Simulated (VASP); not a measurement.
# Gap, carriers and strain in H, part 4 of 8

Aim: the gap of H, the masses at its band edges and their response to strain. The start is a computed cell from the Materials Project.

VASP 6.6.1, plane waves and PAW; the level of theory is named at each step.

So far, least gap on mesh and path (eV): step 3 (bands on a dense mesh) 8.54; step 6 (k-mesh 12×12×12, points per path segment 16) 8.54.

## Step 8: Bands of the strained cell, strain hydrostatic -0.5 %

Level of this step: PBEsol; plane waves and PAW (H) (VASP).

The gap is read at the strained, relaxed geometry.

INCAR reads:

```
SYSTEM = H
PREC = Accurate
ENCUT = 400
EDIFF = 1E-06
NELM = 100
ISMEAR = 0
SIGMA = 0.02
LREAL = .FALSE.
ALGO = Normal
GGA = PS
NBANDS = 13
LORBIT = 11
LWAVE = .FALSE.
LCHARG = .FALSE.
KPAR = 4
ISIF = 2
```

POSCAR reads:

```
H
1.0
   -1.6830763300      1.6830763300      2.0481816300
    1.6830763300     -1.6830763300      2.0481816300
    1.6830763300      1.6830763300     -2.0481816300
H
2
Direct
    0.9071792242      0.9071792242      0.0000000000
    0.0928207758      0.0928207758      0.0000000000
```

KPOINTS reads:

```
Automatic mesh
0
Gamma
12 12 12
0 0 0
```

KPOINTS_OPT reads:

```
Line mode
16
Line-mode
Reciprocal
  0.00000000   0.00000000   0.00000000 GAMMA
  0.00000000   0.00000000   0.50000000 X

  0.00000000   0.00000000   0.50000000 X
 -0.33762974   0.33762974   0.50000000 Y

 -0.33762974   0.33762974   0.50000000 Y
 -0.41881487   0.41881487   0.41881487 S

 -0.41881487   0.41881487   0.41881487 S
  0.00000000   0.00000000   0.00000000 GAMMA

  0.00000000   0.00000000   0.00000000 GAMMA
  0.50000000   0.50000000  -0.50000000 Z

  0.50000000   0.50000000  -0.50000000 Z
  0.41881487   0.58118513  -0.41881487 S1

  0.41881487   0.58118513  -0.41881487 S1
  0.00000000   0.50000000   0.00000000 N

  0.00000000   0.50000000   0.00000000 N
  0.25000000   0.25000000   0.25000000 P

  0.25000000   0.25000000   0.25000000 P
  0.50000000   0.50000000  -0.33762974 Y1

  0.50000000   0.50000000  -0.33762974 Y1
  0.50000000   0.50000000  -0.50000000 Z

  0.00000000   0.00000000   0.50000000 X
  0.25000000   0.25000000   0.25000000 P
```

The projector-augmented-wave data sets are H (PBE family, release 64).

Command:

```
$ mpirun -np 4 vasp_std
```

The program printed:

```text
[... set-up lines as in an earlier step ...]
 entering main loop
       N       E                     dE             d eps       ncg     rms          rms(c)
DAV:   1    -0.575090482904E+01   -0.57509E+01   -0.37438E+02  4262   0.799E+01
DAV:   2    -0.698786072525E+01   -0.12370E+01   -0.12292E+01  5467   0.159E+01
DAV:   3    -0.699737521666E+01   -0.95145E-02   -0.95121E-02  5113   0.969E-01
DAV:   4    -0.699738206623E+01   -0.68496E-05   -0.68495E-05  4928   0.320E-02
DAV:   5    -0.699738207458E+01   -0.83504E-08   -0.83532E-08  5169   0.106E-03    0.414E+00
DAV:   6    -0.666086403433E+01    0.33652E+00   -0.16730E-01  4578   0.802E-01    0.226E+00
DAV:   7    -0.651215163672E+01    0.14871E+00   -0.30570E-01  4668   0.116E+00    0.234E-01
DAV:   8    -0.651638813082E+01   -0.42365E-02   -0.54093E-03  4658   0.153E-01    0.962E-02
DAV:   9    -0.651619463091E+01    0.19350E-03   -0.51122E-04  5303   0.586E-02    0.119E-02
DAV:  10    -0.651620722309E+01   -0.12592E-04   -0.12018E-05  4773   0.123E-02    0.315E-03
DAV:  11    -0.651620945548E+01   -0.22324E-05   -0.22234E-06  5063   0.419E-03    0.431E-04
DAV:  12    -0.651620958458E+01   -0.12910E-06   -0.43355E-08  4943   0.742E-04
   1 F= -.65162096E+01 E0= -.65162096E+01  d E =-.611227E-34
 Start KPOINTS_OPT (optional k-point list driver)
k-point batch [1-163\176]
       N       E                     dE             ncg
DAV:   1    -0.256365584927E+04   -0.13991E+05     4262
DAV:   2    -0.276376764799E+04   -0.20011E+03     5604
DAV:   3    -0.276523364925E+04   -0.14660E+01     5189
DAV:   4    -0.276523444918E+04   -0.79993E-03     4888
DAV:   5    -0.276523444990E+04   -0.72573E-06     5158
k-point batch [164-176\176]
       N       E                     dE             ncg
DAV:   1     0.108136151837E+05   -0.12622E+04      346
DAV:   2     0.107957169873E+05   -0.17898E+02      393
DAV:   3     0.107956327380E+05   -0.84249E-01      466
DAV:   4     0.107956326891E+05   -0.48960E-04      358
DAV:   5     0.107956326890E+05   -0.61224E-07      453
```

Elapsed: 4 s, on 4 MPI ranks of Intel Xeon 6975P-C (Granite Rapids), shared host; peak memory 0.58 GiB.

OUTCAR, selected parts (step 8):

```text
   NELECT =       2.0000    total number of electrons

 E-fermi :  -7.6542

 k-point     1 :       0.0000    0.0000    0.0000
  band No.  band energies     occupation
      1     -10.3772      2.00000
      2       5.7159      0.00000
      3       8.9318      0.00000
      4      15.5497      0.00000
      5      15.5497      0.00000
      6      17.5584      0.00000
    ...

  Total       -0.0954475     -0.0954475     -0.1163921      0.0000000     -0.0000000      0.0000000
  in kB       -6.5892939     -6.5892939     -8.0352247      0.0000000     -0.0000000      0.0000000
  external PRESSURE =      -7.0712708 kB  Pullay stress =       0.0000000 kB

 POSITION                                       TOTAL-FORCE (eV/Angst)
 -----------------------------------------------------------------------------------
      0.00000      0.00000      3.71614         0.000000     -0.000000      0.000024
      0.00000      0.00000      0.38023         0.000000      0.000000     -0.000024
 -----------------------------------------------------------------------------------
    total drift:                               -0.000000     -0.000000      0.000000

  FREE ENERGIE OF THE ION-ELECTRON SYSTEM (eV)
  ---------------------------------------------------
  free  energy   TOTEN  =        -6.5162095846 eV

  energy  without entropy=       -6.5162095846  energy(sigma->0) =       -6.51620958

[... 8 parts as in an earlier step ...]

[... 9 further parts left out ...]
```

This step gave:

- SCF cycles: 12
- bands: 13
- Fermi energy: -7.654 eV
- pressure: -0.7071 GPa
- least gap on mesh and path: 8.503 eV
- least direct gap on mesh and path: 9.376 eV

The electronic bands at the labelled points (eV, zero at the valence-band top; v1 is the highest filled band, c1 the lowest empty one):

| point | v1 | c1 | c2 | c3 |
| --- | --- | --- | --- | --- |
| Γ | -2.56 | 13.53 | 16.75 | 23.37 |
| 0.53 of the way | -1.62 | 11.66 | 14.75 | 19.25 |
| X | -0.65 | 10.31 | 13.69 | 15.99 |
| 0.47 of the way | -0.50 | 10.96 | 12.26 | 14.44 |
| Y | -0.15 | 10.34 | 13.24 | 13.81 |
| 0.47 of the way | -0.10 | 10.12 | 13.33 | 14.70 |
| S | -0.09 | 10.04 | 13.25 | 16.19 |
| 0.53 of the way | -1.55 | 11.65 | 13.72 | 20.38 |
| Γ | -2.56 | 13.53 | 16.75 | 23.37 |
| 0.53 of the way | -1.23 | 9.88 | 17.74 | 17.74 |
| Z | 0.00 | 9.73 | 15.19 | 15.85 |
| 0.53 of the way | -0.02 | 9.82 | 14.31 | 15.95 |
| S1 | -0.09 | 10.04 | 13.25 | 16.19 |
| 0.47 of the way | -0.52 | 9.35 | 13.79 | 17.60 |
| N | -0.87 | 8.50 | 16.74 | 18.50 |
| 0.47 of the way | -0.72 | 9.17 | 14.21 | 15.80 |
| P | -0.52 | 10.92 | 12.53 | 12.53 |
| 0.47 of the way | -0.53 | 10.40 | 11.59 | 17.37 |
| Y1 | -0.15 | 10.34 | 13.24 | 13.81 |
| 0.53 of the way | -0.03 | 9.86 | 14.42 | 14.84 |
| Z | 0.00 | 9.73 | 15.19 | 15.85 |
| jump to X | -0.65 | 10.31 | 13.69 | 15.99 |
| 0.53 of the way | -0.58 | 10.95 | 11.74 | 15.08 |
| P | -0.52 | 10.92 | 12.53 | 12.53 |

The electronic bands as a text plot (rows in eV, shown from -2.6 to 12.5 only; labels by their first letter):

```
   12.2 |   +     + +    ++ +                       +         + +
   11.6 |    +     +    +  +     +                   ++++      +
   11.0 |     +   + +   +++                        ++         + +
   10.3 |      +++   +++          ++     ++       +  ++++++  +
    9.7 |                           +++++  +               ++
    9.1 |                                   +   ++
    8.4 |                                    +++
    7.8 |
    7.2 |
    6.6 |
    5.9 |
    5.3 |
    4.7 |
    4.0 |
    3.4 |
    2.8 |
    2.2 |
    1.5 |
    0.9 |
    0.3 |                              **                   *
   -0.4 |       *********            **  ****     ********** ****
   -1.0 |     **         **         *        *****
   -1.6 |   **             *      **
   -2.2 |***                ******
         Γ      X    YS        Γ       Z S    N    P      YZ|X  P
```

On this path the gap is indirect, 8.50 eV, with the valence top at Z and the conduction bottom at N. The least direct gap is 9.38 eV.

## Step 9: Strained cell, atoms relaxed, strain hydrostatic 0.5 %

INCAR: that of step 8 with these lines changed.

```diff
@@ -10,3 +10,3 @@
 GGA = PS
-NBANDS = 13
+NBANDS = 7
 LORBIT = 11
@@ -15,2 +15,5 @@
 KPAR = 4
+IBRION = 2
+NSW = 30
 ISIF = 2
+EDIFFG = -0.003
```

POSCAR reads:

```
H
1.0
   -1.6999916700      1.6999916700      2.0687663700
    1.6999916700     -1.6999916700      2.0687663700
    1.6999916700      1.6999916700     -2.0687663700
H
2
Direct
    0.9076395688      0.9076395688      0.0000000000
    0.0923604312      0.0923604312      0.0000000000
```

KPOINTS is that of step 8.

Command:

```
$ mpirun -np 4 vasp_std
```

The program printed:

```text
[... set-up lines as in an earlier step ...]
 entering main loop
       N       E                     dE             d eps       ncg     rms          rms(c)
DAV:   1    -0.673237574531E+01   -0.67324E+01   -0.42658E+02  2303   0.154E+02
DAV:   2    -0.699562318226E+01   -0.26325E+00   -0.26325E+00  3101   0.103E+01
DAV:   3    -0.699591102009E+01   -0.28784E-03   -0.28784E-03  2520   0.319E-01
DAV:   4    -0.699591141792E+01   -0.39783E-06   -0.39783E-06  3381   0.121E-02
[...]
DAV:  10    -0.651649291519E+01   -0.12574E-04   -0.12103E-05  2611   0.201E-02    0.291E-03
DAV:  11    -0.651649542217E+01   -0.25070E-05   -0.27090E-06  2653   0.815E-03    0.307E-04
DAV:  12    -0.651649555131E+01   -0.12913E-06   -0.46306E-08  2611   0.131E-03
   1 F= -.65164956E+01 E0= -.65164956E+01  d E =-.651650E+01
[...]
N       E                     dE             d eps       ncg     rms          rms(c)
DAV:   1    -0.651583258248E+01    0.66284E-03   -0.41380E-02  2303   0.108E+00    0.949E-02
DAV:   2    -0.651571381014E+01    0.11877E-03   -0.26704E-04  2450   0.852E-02    0.553E-02
DAV:   3    -0.651565656446E+01    0.57246E-04   -0.18205E-04  2408   0.462E-02    0.471E-03
DAV:   4    -0.651565670138E+01   -0.13692E-06   -0.26967E-06  2485   0.843E-03
   2 F= -.65156567E+01 E0= -.65156567E+01  d E =0.838850E-03
 trial-energy change:    0.000839  1 .order    0.000871   -0.001490    0.003232
 step:   0.3245(harm=  0.3156)  dis= 0.00195  next Energy=    -6.516738 (dE=-0.243E-03)
[...]
N       E                     dE             d eps       ncg     rms          rms(c)
DAV:   1    -0.651681995952E+01   -0.11634E-02   -0.18985E-02  2303   0.736E-01    0.646E-02
DAV:   2    -0.651676319626E+01    0.56763E-04   -0.11469E-04  2457   0.549E-02    0.375E-02
DAV:   3    -0.651673802993E+01    0.25166E-04   -0.81885E-05  2408   0.310E-02    0.298E-03
DAV:   4    -0.651673791974E+01    0.11019E-06   -0.11522E-06  2408   0.561E-03
   3 F= -.65167379E+01 E0= -.65167379E+01  d E =-.242368E-03
[...]
reached required accuracy - stopping structural energy minimisation
```

The job ended after 3.2 s (4 MPI ranks; peak memory 0.5 GiB; 11 s of CPU time).

Parts of OUTCAR (step 9):

```text
  Total       -0.0990478     -0.0990478     -0.1213563      0.0000000     -0.0000000      0.0000000
  in kB       -6.6357569     -6.6357569     -8.1303239      0.0000000     -0.0000000      0.0000000
  external PRESSURE =      -7.1339459 kB  Pullay stress =       0.0000000 kB

 POSITION                                       TOTAL-FORCE (eV/Angst)
 -----------------------------------------------------------------------------------
      0.00000      0.00000      3.75733         0.000000      0.000000      0.000044
      0.00000      0.00000      0.38020        -0.000000     -0.000000     -0.000044
 -----------------------------------------------------------------------------------
    total drift:                               -0.000000     -0.000000     -0.000000

  FREE ENERGIE OF THE ION-ELECTRON SYSTEM (eV)
  ---------------------------------------------------
  free  energy   TOTEN  =        -6.5167379197 eV

  energy  without entropy=       -6.5167379197  energy(sigma->0) =       -6.51673792

[... 2 parts as in an earlier step ...]

[... 2 further parts left out ...]
[key lines of the parts left out:]
E-fermi :  -7.8262
```

No atom moved by 0.005 Å in the relaxation.

## Step 10: Bands of the strained cell, strain hydrostatic 0.5 %

INCAR: that of step 9 with these lines changed.

```diff
@@ -10,3 +10,3 @@
 GGA = PS
-NBANDS = 7
+NBANDS = 13
 LORBIT = 11
@@ -15,5 +15,2 @@
 KPAR = 4
-IBRION = 2
-NSW = 30
 ISIF = 2
-EDIFFG = -0.003
```

POSCAR reads:

```
H
1.0
   -1.6999916700      1.6999916700      2.0687663700
    1.6999916700     -1.6999916700      2.0687663700
    1.6999916700      1.6999916700     -2.0687663700
H
2
Direct
    0.9081097783      0.9081097783      0.0000000000
    0.0918902217      0.0918902217      0.0000000000
```

KPOINTS is that of step 9.

KPOINTS_OPT is that of step 8.

Command:

```
$ mpirun -np 4 vasp_std
```

The program printed:

```text
[... set-up lines as in an earlier step ...]
 entering main loop
       N       E                     dE             d eps       ncg     rms          rms(c)
DAV:   1    -0.581691637742E+01   -0.58169E+01   -0.38699E+02  4254   0.801E+01
DAV:   2    -0.699454929453E+01   -0.11776E+01   -0.11713E+01  5560   0.154E+01
DAV:   3    -0.700335536471E+01   -0.88061E-02   -0.88031E-02  5108   0.933E-01
DAV:   4    -0.700336225544E+01   -0.68907E-05   -0.68907E-05  4811   0.320E-02
[...]
DAV:  10    -0.651673533379E+01   -0.13182E-04   -0.12871E-05  4763   0.128E-02    0.334E-03
DAV:  11    -0.651673803131E+01   -0.26975E-05   -0.26610E-06  4988   0.459E-03    0.445E-04
DAV:  12    -0.651673817982E+01   -0.14851E-06   -0.46796E-08  5028   0.776E-04
   1 F= -.65167382E+01 E0= -.65167382E+01  d E =-.701466E-15
 Start KPOINTS_OPT (optional k-point list driver)
k-point batch [1-163\176]
       N       E                     dE             ncg
DAV:   1    -0.258716798566E+04   -0.13986E+05     4280
DAV:   2    -0.278186798108E+04   -0.19470E+03     5587
DAV:   3    -0.278321367057E+04   -0.13457E+01     5203
DAV:   4    -0.278321442913E+04   -0.75856E-03     4903
DAV:   5    -0.278321442990E+04   -0.77072E-06     5165
k-point batch [164-176\176]
       N       E                     dE             ncg
DAV:   1     0.107436496929E+05   -0.11762E+04      338
DAV:   2     0.107241759935E+05   -0.19474E+02      421
DAV:   3     0.107240386155E+05   -0.13738E+00      461
DAV:   4     0.107240385348E+05   -0.80744E-04      378
DAV:   5     0.107240385347E+05   -0.93998E-07      438
```

It took 4.4 s on 4 MPI ranks; peak memory 0.61 GiB; 15 s of CPU time.

OUTCAR, selected parts (step 10):

```text
  Total       -0.0991866     -0.0991866     -0.1210158      0.0000000      0.0000000      0.0000000
  in kB       -6.6450570     -6.6450570     -8.1075127      0.0000000      0.0000000      0.0000000
  external PRESSURE =      -7.1325422 kB  Pullay stress =       0.0000000 kB

 POSITION                                       TOTAL-FORCE (eV/Angst)
 -----------------------------------------------------------------------------------
      0.00000      0.00000      3.75733        -0.000000     -0.000000     -0.000106
      0.00000      0.00000      0.38020         0.000000      0.000000      0.000106
 -----------------------------------------------------------------------------------
    total drift:                                0.000000      0.000000     -0.000000

  FREE ENERGIE OF THE ION-ELECTRON SYSTEM (eV)
  ---------------------------------------------------
  free  energy   TOTEN  =        -6.5167381798 eV

  energy  without entropy=       -6.5167381798  energy(sigma->0) =       -6.51673818

[... 2 parts as in an earlier step ...]

[... 1 further part left out ...]
[key lines of the parts left out:]
E-fermi :  -7.8107
```

The electronic bands at the labelled points (eV, zero at the valence-band top; v1 is the highest filled band, c1 the lowest empty one):

```csv
point,v1,c1,c2,c3
Γ,-2.43,13.37,16.61,23.10
0.53 of the way,-1.53,11.60,14.67,19.10
X,-0.61,10.34,13.63,15.88
0.47 of the way,-0.47,10.98,12.23,14.38
Y,-0.14,10.36,13.22,13.78
0.47 of the way,-0.10,10.15,13.30,14.64
S,-0.08,10.06,13.22,16.09
0.53 of the way,-1.46,11.59,13.66,20.19
Γ,-2.43,13.37,16.61,23.10
0.53 of the way,-1.17,9.87,17.61,17.61
Z,0.00,9.76,15.14,15.76
0.53 of the way,-0.02,9.85,14.27,15.86
S1,-0.08,10.06,13.22,16.09
0.53 of the way,-0.57,9.22,14.08,17.79
N,-0.83,8.57,16.60,18.33
0.47 of the way,-0.68,9.22,14.15,15.71
P,-0.49,10.94,12.52,12.52
0.53 of the way,-0.48,10.43,11.64,16.80
Y1,-0.14,10.36,13.22,13.78
0.53 of the way,-0.03,9.89,14.38,14.77
Z,0.00,9.76,15.14,15.76
jump to X,-0.61,10.34,13.63,15.88
0.53 of the way,-0.55,10.96,11.74,15.02
P,-0.49,10.94,12.52,12.52
```

The electronic bands as a text plot (rows in eV, shown from -2.4 to 12.5 only; labels by their first letter):

```
   12.2 |  +      + +    ++ +                       +         + +
   11.6 |   ++     +    +  +     +                   ++++      +
   11.0 |     +   + +   +++                        +++        + +
   10.3 |      +++   +++          ++     ++       +   +++++  +
    9.7 |                           +++++  +     +         ++
    9.1 |                                   ++  +
    8.5 |                                     ++
    7.8 |
    7.2 |
    6.6 |
    6.0 |
    5.4 |
    4.7 |
    4.1 |
    3.5 |
    2.9 |
    2.2 |
    1.6 |
    1.0 |
    0.4 |
   -0.2 |         *******            *******      ***********  **
   -0.9 |     ****       **         *       ******           **
   -1.5 |   **             *      **
   -2.1 |***                ******
         Γ      X    YS        Γ       Z S    N    P      YZ|X  P
```

On this path the gap is indirect, 8.57 eV, with the valence top at Z and the conduction bottom at N. The least direct gap is 9.40 eV.

## Step 11: Strained cell, atoms relaxed, strain along x -0.5 %

INCAR: that of step 10 with these lines changed.

```diff
@@ -10,3 +10,3 @@
 GGA = PS
-NBANDS = 13
+NBANDS = 7
 LORBIT = 11
@@ -15,2 +15,5 @@
 KPAR = 4
+IBRION = 2
+NSW = 30
 ISIF = 2
+EDIFFG = -0.003
```

POSCAR reads:

```
H
1.0
   -1.6830763300      1.6915340000      2.0584740000
    1.6830763300     -1.6915340000      2.0584740000
    1.6830763300      1.6915340000     -2.0584740000
H
2
Direct
    0.9076395688      0.9076395688      0.0000000000
    0.0923604312      0.0923604312      0.0000000000
```

KPOINTS is that of step 10.

Command:

```
$ mpirun -np 4 vasp_std
```

The program printed:

```text
[... set-up lines as in an earlier step ...]
 entering main loop
       N       E                     dE             d eps       ncg     rms          rms(c)
DAV:   1    -0.670211227126E+01   -0.67021E+01   -0.39291E+02  3962   0.147E+02
DAV:   2    -0.699903347368E+01   -0.29692E+00   -0.29692E+00  5376   0.108E+01
DAV:   3    -0.699934928428E+01   -0.31581E-03   -0.31581E-03  4270   0.339E-01
DAV:   4    -0.699934969557E+01   -0.41129E-06   -0.41129E-06  5810   0.124E-02
[...]
DAV:  10    -0.651644911216E+01   -0.12275E-04   -0.11997E-05  4515   0.200E-02    0.286E-03
DAV:  11    -0.651645148888E+01   -0.23767E-05   -0.25879E-06  4578   0.794E-03    0.296E-04
DAV:  12    -0.651645161091E+01   -0.12203E-06   -0.45837E-08  4529   0.130E-03
   1 F= -.65164516E+01 E0= -.65164516E+01  d E =-.651645E+01
[...]
reached required accuracy - stopping structural energy minimisation
```

Wall time 3 s (4 MPI ranks); peak memory 0.52 GiB; 10 s of CPU time.

From OUTCAR (step 11):

```text
  Total       -0.0962905     -0.0971164     -0.1191870      0.0000000      0.0000000      0.0000000
  in kB       -6.5811834     -6.6376314     -8.1460982      0.0000000      0.0000000      0.0000000
  external PRESSURE =      -7.1216377 kB  Pullay stress =       0.0000000 kB

 POSITION                                       TOTAL-FORCE (eV/Angst)
 -----------------------------------------------------------------------------------
      0.00000      0.00000      3.73670         0.000000     -0.000000      0.001642
      0.00000      0.00000      0.38024        -0.000000      0.000000     -0.001642
 -----------------------------------------------------------------------------------
    total drift:                                0.000000      0.000000     -0.000000

  FREE ENERGIE OF THE ION-ELECTRON SYSTEM (eV)
  ---------------------------------------------------
  free  energy   TOTEN  =        -6.5164516109 eV

  energy  without entropy=       -6.5164516109  energy(sigma->0) =       -6.51645161

[... 1 part as in an earlier step ...]

[... 3 further parts left out ...]
[key lines of the parts left out:]
E-fermi :  -7.7177
```

The run keeps the 8 symmetry operations of its start, so it cannot find a distortion of lower symmetry.

No atom moved by 0.005 Å in the relaxation.

[end of part 4 of 8]

[Lines on the potential files, build, host, timing and source positions are cut from VASP's logs without a mark.]

[Logs are printed without paths, hosts, clocks, repeated set-up lines and the standing remarks that a program may print on its own settings, such as how far it seeks lower states.]

[Hosts, paths, dates, database ids (printed as entryN), source tags and the programs' standing remarks are cut or masked in the printed files.]

[In band tables of VASP the shares of atoms and orbitals are scaled to a sum of 1 inside the atoms' spheres.]
